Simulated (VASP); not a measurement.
# CdCO3 (Otavite) (R-3c) in VASP: relaxation of shape and atoms at fixed volume with r2SCAN

Aim: the relaxation of shape and atoms at fixed volume of CdCO3 (Otavite) with r2SCAN.

Everything below comes from runs of VASP 6.6.1. Logs are shortened: lines on timing, memory, paths and dates and some standing lists are left out, and cuts for length are marked.

## Step 1: The cell of the first run

Symmetry: R-3c, No. 167, trigonal system. The conventional cell has a = 5.054 Å, b = 5.054 Å, c = 17.154 Å, α = 90.00°, β = 90.00°, γ = 120.00°. Cd (site symmetry -3) has 6 O at 2.38 Å within 3.1 Å. Within 1.7 Å of C (site symmetry 32) lie 3 O at 1.31 Å. Within 1.7 Å of O (site symmetry 2) lie 1 C at 1.31 Å.

## Step 2: Relaxation of shape and atoms at fixed volume, r2SCAN (volume scaled by 1.10)

The input, POSCAR:

```
CdCO3
1.0
    2.5268508839      1.4588780380      5.7178573876
   -2.5268508839      1.4588780380      5.7178573876
    0.0000000000     -2.9177560761      5.7178573876
Cd C O
2 2 6
Direct
    0.0000000000      0.0000000000      0.0000000000
    0.5000000000      0.5000000000      0.5000000000
    0.2500000000      0.2500000000      0.2500000000
    0.7500000000      0.7500000000      0.7500000000
    0.5085879551      0.9914120449      0.2500000000
    0.2500000000      0.5085879551      0.9914120449
    0.9914120449      0.2500000000      0.5085879551
    0.4914120449      0.0085879551      0.7500000000
    0.7500000000      0.4914120449      0.0085879551
    0.0085879551      0.7500000000      0.4914120449
```

The input, INCAR.step1:

```
PREC     = Accurate       # precision mode
ENCUT    = 660            # plane-wave cutoff, eV
ISMEAR   = 0              # smearing method
SIGMA    = 0.02           # smearing width, eV
LREAL    = F              # projectors in reciprocal space
LASPH    = T              # aspherical terms in the spheres
NELM     = 120            # most SCF steps
GGA      = PE             # functional
ALGO     = Normal         # electronic algorithm
EDIFF    = 1E-5           # SCF threshold, eV
LWAVE    = T              # write WAVECAR
LCHARG   = F              # write CHGCAR
GGA_COMPAT= F            
IBRION   = 2              # ionic algorithm
ISIF     = 3              # what is computed and relaxed
EDIFFG   = -0.005         # ionic threshold
NELMIN   = 4            
NSW      = 100            # ionic steps
KPAR     = 4
```

The input, INCAR.step2:

```
PREC     = Accurate       # precision mode
ENCUT    = 660            # plane-wave cutoff, eV
EDIFF    = 1E-7           # SCF threshold, eV
ISMEAR   = 0              # smearing method
SIGMA    = 0.02           # smearing width, eV
LREAL    = F              # projectors in reciprocal space
LASPH    = T              # aspherical terms in the spheres
NELM     = 120            # most SCF steps
ALGO     = Normal         # electronic algorithm
ISIF     = 4              # what is computed and relaxed
LWAVE    = F              # write WAVECAR
LCHARG   = F              # write CHGCAR
METAGGA  = R2SCAN         # meta-GGA
LMIXTAU  = T            
IBRION   = 2              # ionic algorithm
NSW      = 50             # ionic steps
EDIFFG   = -0.01          # ionic threshold
ISTART   = 1            
GGA_COMPAT= F            
NELMIN   = 4            
KPAR     = 4
```

The input, KPOINTS:

```
Automatic mesh
0
Gamma
  6 6 6
```

Potentials or basis: VASP PAW PBE potentials, release 64 (Cd, C, O).

The run is started by

```console
> cat potpaw_PBE.64/Cd/POTCAR potpaw_PBE.64/C/POTCAR potpaw_PBE.64/O/POTCAR > POTCAR
> cp INCAR.step1 INCAR
> mpirun -np 4 vasp_std > vasp.out
> cp INCAR.step2 INCAR
> mpirun -np 4 vasp_std > vasp.out
```

OUTCAR:

```text
PREC = Accurate
   ENCUT = 660
   EDIFF = 1E-7
   ISMEAR = 0
   LREAL = F
   LASPH = T
   NELM = 120
   ISIF = 4
   METAGGA = R2SCAN
   IBRION = 2
   NSW = 50
   EDIFFG = -0.01
   ISTART = 1
   NELMIN = 4

 ion  position               nearest neighbor table
   1  0.000  0.000  0.000-   6 2.38   9 2.38   8 2.38   5 2.38   7 2.38  10 2.38
   2  0.500  0.500  0.500-   7 2.38  10 2.38   8 2.38   5 2.38   9 2.38   6 2.38
   3  0.250  0.250  0.250-   5 1.31   6 1.31   7 1.31
   4  0.750  0.750  0.750-   8 1.31   9 1.31  10 1.31
   5  0.509  0.991  0.250-   3 1.31   2 2.38   1 2.38
   6  0.250  0.509  0.991-   3 1.31   1 2.38   2 2.38
   7  0.991  0.250  0.509-   3 1.31   2 2.38   1 2.38
   8  0.491  0.009  0.750-   4 1.31   2 2.38   1 2.38
   9  0.750  0.491  0.009-   4 1.31   1 2.38   2 2.38
  10  0.009  0.750  0.491-   4 1.31   2 2.38   1 2.38

  LATTYP: Found a trigonal (rhomboedric) cell.
 ALAT       =     6.4192829525
 COS(alpha) =     0.6901038470

  Lattice vectors:

 A1 = (   2.5268508839,   1.4588780380,   5.7178573876)
 A2 = (  -2.5268508839,   1.4588780380,   5.7178573876)
 A3 = (   0.0000000000,  -2.9177560761,   5.7178573876)

Analysis of symmetry for initial positions (statically):
=====================================================================
 Subroutine PRICEL returns:
 Original cell was already a primitive cell.

 Routine SETGRP: Setting up the symmetry group for a
 trigonal (rhombohedral) supercell.

 Subroutine GETGRP returns: Found 12 space group operations
 (whereof  6 operations were pure point group operations)
 out of a pool of 12 trial point group operations.

The static configuration has the point symmetry S_6 .
 The point group associated with its full space group is D_3d.

Analysis of symmetry for dynamics (positions and initial velocities):
=====================================================================
 Subroutine PRICEL returns:
 Original cell was already a primitive cell.

 Routine SETGRP: Setting up the symmetry group for a
 trigonal (rhombohedral) supercell.

 Subroutine GETGRP returns: Found 12 space group operations
 (whereof  6 operations were pure point group operations)
 out of a pool of 12 trial point group operations.

The dynamic configuration has the point symmetry S_6 .
 The point group associated with its full space group is D_3d.

 Subroutine INISYM returns: Found 12 space group operations
 (whereof  6 operations are pure point group operations),
 and found     1 'primitive' translations

----------------------------------------------------------------------------------------

                                     Primitive cell

  volume of cell :     126.4687

  direct lattice vectors                    reciprocal lattice vectors
     2.526850884  1.458878038  5.717857388     0.197874755  0.114243043  0.058296895
    -2.526850884  1.458878038  5.717857388    -0.197874755  0.114243043  0.058296895
     0.000000000 -2.917756076  5.717857388     0.000000000 -0.228486086  0.058296895

  length of vectors
     6.419282952  6.419282952  6.419282953     0.235805894  0.235805894  0.235805894

  position of ions in fractional coordinates (direct lattice)
     0.000000000  0.000000000  0.000000000
     0.500000000  0.500000000  0.500000000
     0.250000000  0.250000000  0.250000000
     0.750000000  0.750000000  0.750000000
     0.508587955  0.991412045  0.250000000
     0.250000000  0.508587955  0.991412045
     0.991412045  0.250000000  0.508587955
     0.491412045  0.008587955  0.750000000
     0.750000000  0.491412045  0.008587955
     0.008587955  0.750000000  0.491412045

  ion indices of the primitive-cell ions
   primitive index   ion index
                 1           1
                 2           2
                 3           3
                 4           4
                 5           5
                 6           6
                 7           7
                 8           8
                 9           9
                10          10

----------------------------------------------------------------------------------------

 KPOINTS: Automatic mesh

Automatic generation of k-mesh.
 Grid dimensions read from file:
 generate k-points for:    6    6    6

 Generating k-lattice:

  Cartesian coordinates                     Fractional coordinates (reciprocal lattice)
     0.032979126  0.019040507  0.009716149     0.166666667  0.000000000  0.000000000
    -0.032979126  0.019040507  0.009716149     0.000000000  0.166666667  0.000000000
     0.000000000 -0.038081014  0.009716149     0.000000000  0.000000000  0.166666667

  Length of vectors
     0.039300982  0.039300982  0.039300982

  Shift w.r.t. Gamma in fractional coordinates (k-lattice)
     0.000000000  0.000000000  0.000000000

 Subroutine IBZKPT returns following result:
 ===========================================

 Found     32 irreducible k-points:

 Following reciprocal coordinates:
            Coordinates               Weight
  0.000000  0.000000  0.000000      1.000000
  0.166667 -0.000000 -0.000000      6.000000
  0.333333  0.000000  0.000000      6.000000
  0.500000 -0.000000 -0.000000      3.000000
  0.166667  0.166667 -0.000000      6.000000
  0.333333  0.166667 -0.000000     12.000000
[... 16 lines left out ...]
  0.500000  0.500000  0.166667      6.000000
 -0.333333  0.500000  0.166667     12.000000
 [... further k-points ...]
   k-points           NKPTS =     32   k-points in BZ     NKDIM =     32   number of bands    NBANDS=     40
   number of dos      NEDOS =    301   number of ions     NIONS =     10
   total plane-waves  NPLWV = 157464
   dimension x,y,z NGX =    54 NGY =   54 NGZ =   54
   dimension x,y,z NGXF=   108 NGYF=  108 NGZF=  108
   ions per type =               2   2   6
   NGX,Y,Z   is equivalent  to a cutoff of  13.98, 13.98, 13.98 a.u.
   NGXF,Y,Z  is equivalent  to a cutoff of  27.97, 27.97, 27.97 a.u.
 SYSTEM =  unknown system
   PREC   = accura    normal or accurate (medium, high low for compatibility)
   ISTART =      1    job   : 0-new  1-cont  2-samecut
   ICHARG =      0    charge: 1-file 2-atom 10-const
   ISPIN  =      1    spin polarized calculation?
   LNONCOLLINEAR =      F non collinear calculations
   LSORBIT =      F    spin-orbit coupling
   LASPH  =      T    aspherical Exc in radial PAW
   ENCUT  =  660.0 eV  48.51 Ry    6.96 a.u.  13.45 13.45 13.45*2*pi/ulx,y,z
   NELM   =    120;   NELMIN=  4; NELMDL=  0     # of ELM steps
   EDIFF  = 0.1E-06   stopping-criterion for ELM
   LREAL  =      F    real-space projection
   EDIFFG = -.1E-01   stopping-criterion for IOM
   NSW    =     50    number of steps for IOM
   IBRION =      2    ionic relax: 0-MD 1-quasi-New 2-CG
   NFREE  =      1    steps in history (QN), initial steepest desc. (CG)
   ISIF   =      4    stress and relaxation
   ISYM   =      2    0-nonsym 1-usesym 2-fastsym
   POTIM  = 0.5000    time-step for ionic-motion
   TEBEG  =    0.0;   TEEND  =   0.0 temperature during run
   PSTRESS=    0.0 pullay stress
   NELECT =      68.0000    total number of electrons
   NUPDOWN=      -1.0000    fix difference up-down
   EMIN   =  10.00;   EMAX   =-10.00  energy-range for DOS
   EFERMI =   0.00;   METHOD = LEGACY
   ISMEAR =     0;   SIGMA  =   0.02  broadening in eV -4-tet -1-fermi 0-gaus
   EFERMI_NEDOS =   21; number of points for ismear=-14 and -15
   IALGO  =     38    algorithm
   IMIX   =      4    mixing-type and parameters
     AMIX     =   0.40;   BMIX     =  1.00
     AMIX_MAG =   1.60;   BMIX_MAG =  1.00
  volume/ion in A,a.u.               =      12.65        85.35
  Fermi-wavevector in a.u.,A,eV,Ry     =   1.331221  2.515642 24.111547  1.772149
  Thomas-Fermi vector in A             =   2.460248
   LORBIT       =      0    0 simple, 1 ext, 2 COOP (PROOUT), +10 PAW based schemes
   METAGGA = R2SCAN    functional components
   LHFCALC =     F    Hartree Fock is set to
   AEXX    =    0.0000 exact exchange contribution
   IVDW    =     0    specifies the selected vdW correction
   LEPSILON=     F    determine dielectric tensor
   LRPA    =     F    only Hartree local field effects (RPA)
 conjugate gradient relaxation of ions
 non-spin polarized calculation
 Gauss-broadening in eV      SIGMA  =   0.02
  energy-cutoff  :      660.00
  volume of cell :      126.47
 maximum number of plane-waves:      4899
 NGX is ok and might be reduce to    54
   NGX = 27   NGY = 27   NGZ = 27

--------------------------------------- Ionic step        1  -------------------------------------------

 number of electron      68.0000002 magnetization

 Free energy of the ion-electron system (eV)
  ---------------------------------------------------
  ext. energy  EPLUGINS =         0.00000000
  ---------------------------------------------------
  free energy    TOTEN  =      -110.49104699 eV

  energy without entropy =     -110.49104699  energy(sigma->0) =     -110.49104699

------------------------ aborting loop because EDIFF is reached ----------------------------------------

  FORCE on cell =-STRESS in cart. coord.  units (eV):
  Direction    XX          YY          ZZ          XY          YZ          ZX
  --------------------------------------------------------------------------------------
  -------------------------------------------------------------------------------------
  Total       -8.0363954     -8.0363954     -5.4995661     -0.0000000      0.0000000      0.0000000
  in kB     -101.8095947   -101.8095948    -69.6716090     -0.0000000      0.0000000      0.0000000
  external PRESSURE =     -91.0969328 kB  Pullay stress =       0.0000000 kB
[... 113 lines left out ...]
  FREE ENERGIE OF THE ION-ELECTRON SYSTEM (eV)
  ---------------------------------------------------
  free  energy   TOTEN  =      -110.5057961996 eV

  energy  without entropy=     -110.5057961996  energy(sigma->0) =     -110.50579620

[... ionic steps 4 to 7 ...]

--------------------------------------- Ionic step        8  -------------------------------------------

 number of electron      68.0000002 magnetization

------------------------ aborting loop because EDIFF is reached ----------------------------------------
[... 83 lines left out ...]
--------------------------------------- Ionic step       10  -------------------------------------------

 number of electron      68.0000002 magnetization

 Free energy of the ion-electron system (eV)
  ---------------------------------------------------
  ext. energy  EPLUGINS =         0.00000000
  ---------------------------------------------------
  free energy    TOTEN  =      -110.50670500 eV

  energy without entropy =     -110.50670500  energy(sigma->0) =     -110.50670500

 E-fermi :   0.2570     XC(G=0): -10.4948

 val. band max:        0.0946217030   @ k =   0.5000   0.5000  -0.0000
 cond. band min:       2.9873586547   @ k =   0.0000   0.0000   0.0000
 fundamental gap:      2.8927369517
 Fermi energy:         0.2570181792

 k-point     1 :       0.0000    0.0000    0.0000
  band No.  band energies     occupation
      1     -22.9670      2.00000
      2     -22.7872      2.00000
      3     -19.6820      2.00000
      4     -19.6820      2.00000
      5     -19.5867      2.00000
      6     -19.5867      2.00000
[... 1021 lines left out ...]
     39       7.3643      0.00000
     40       8.3176      0.00000

 [... further k-points ...]
[... 5 lines left out ...]
  --------------------------------------------------------------------------------------
  -------------------------------------------------------------------------------------
  Total       -5.9120558     -5.9120558     -5.9126836      0.0000000      0.0000000     -0.0000000
  in kB      -74.8972610    -74.8972610    -74.9052149      0.0000000      0.0000000     -0.0000000
  external PRESSURE =     -74.8999123 kB  Pullay stress =       0.0000000 kB
[... 25 lines left out ...]
  FREE ENERGIE OF THE ION-ELECTRON SYSTEM (eV)
  ---------------------------------------------------
  free  energy   TOTEN  =      -110.5067049987 eV

  energy  without entropy=     -110.5067049987  energy(sigma->0) =     -110.50670500

 reached required accuracy - stopping structural energy minimisation
```

It took 40 min on 4 MPI ranks of AMD EPYC 9R45 (Zen 5), shared host; peak memory 0.58 GiB.

Results:

```yaml
Free_energy: -110.5067 eV
Energy_gained_by_relaxing: 1.6 meV/atom
Ionic_steps: 10
Pressure_after_relaxing: -7.5 GPa
Band_gap_on_the_k_mesh: 2.89 eV, indirect (least direct gap 3.93 eV)
```

Step by step:
```csv
step,energy change (eV),largest force (eV/Å),pressure (GPa),volume (Å³)
1,0.0000,0.5381,-9.11,126.47
2,0.0891,1.5920,-3.22,126.47
3,-0.0147,0.0140,-7.58,126.47
4,-0.0147,0.0253,-7.55,126.47
5,-0.0150,0.0227,-7.53,126.47
6,-0.0156,0.0152,-7.48,126.47
7,-0.0151,0.0001,-7.39,126.47
8,-0.0157,0.0116,-7.46,126.47
9,-0.0155,0.0587,-7.65,126.47
10,-0.0157,0.0004,-7.49,126.47
```

Final structure:
```
Cd C O
1.0
     2.51775    1.45362    5.75927
    -2.51775    1.45362    5.75927
     0.00000   -2.90725    5.75927
Cd C O
2 2 6
Cartesian
  0.0000 0.0000 0.0000
  0.0000 0.0000 8.6389
  0.0000 0.0000 4.3195
  0.0000 0.0000 12.9584
  -1.2196 1.4536 10.0787
  -0.6491 -1.7830 10.0787
  1.8687 0.3294 10.0787
  1.2196 -1.4536 7.1991
  0.6491 1.7830 7.1991
  -1.8687 -0.3294 7.1991
```

Caveat: the cell differs from its parent crystal (volume scaled by 1.10); the PAW data sets were made with another functional, which shifts forces and pressure a little.
